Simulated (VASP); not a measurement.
Write the native input for VASP 6.6.1 that does the following.

```yaml
Task: single point
Functional: PBE
Potentials_or_basis: VASP PAW PBE potentials, release 64 (Sc_sv, S)
Cutoff: 520 eV
k_mesh: 12 × 12 × 8
Occupations: gaussian, width 0.1 eV
Spin: no spin polarisation
Dipole_correction: no
Further_INCAR_settings: ALGO = Fast; EDIFF = 1e-07; NBANDS = 25
```

The structure of ScS lies in POSCAR:

```
ScS
1.0
    2.6480964182      2.6480964182      0.0000000000
   -2.6480964182      2.6480964182      0.0000000000
    0.0000000000      0.0000000000      5.2961928364
Sc S
2 2
Direct
    0.5000000000      0.5000000000      0.0000000000
    0.0000000000      0.0000000000      0.5000000000
    0.0000000000      0.0000000000      0.0000000000
    0.5000000000      0.5000000000      0.5000000000
```

The cell isn't the ideal one: equal strain along all axes, cell held, atoms relaxed: +1.5 %.

These files were run (other wordings do the same):

INCAR

```
  ALGO = Fast
  EDIFF = 1E-7
  ENCUT = 520
  GGA = PE
  ISIF = 2
  ISMEAR = 0
  LASPH = T
  LCHARG = F
  LREAL = F
  LWAVE = F
  NBANDS = 25
  NELM = 100
  PREC = Accurate
  SIGMA = 0.1
```

KPOINTS

```
k-points
0
Gamma
  12 12 8
```

Potentials or basis: VASP PAW PBE potentials, release 64 (Sc_sv, S).

Command:

```console
$ cat potpaw_PBE.64/Sc_sv/POTCAR potpaw_PBE.64/S/POTCAR > POTCAR
$ mpirun -np 1 vasp_std > vasp.out
```

It gave:

- Pressure: -3.9 GPa
- Band gap on the k mesh: none (metal or under the smearing width)

Wall time 5.2 min on 1 thread of Intel(R) Xeon(R) Platinum 8259CL CPU @ 2.50GHz (Skylake/Cascade Lake) (shared host), peak memory 0.33 GiB.
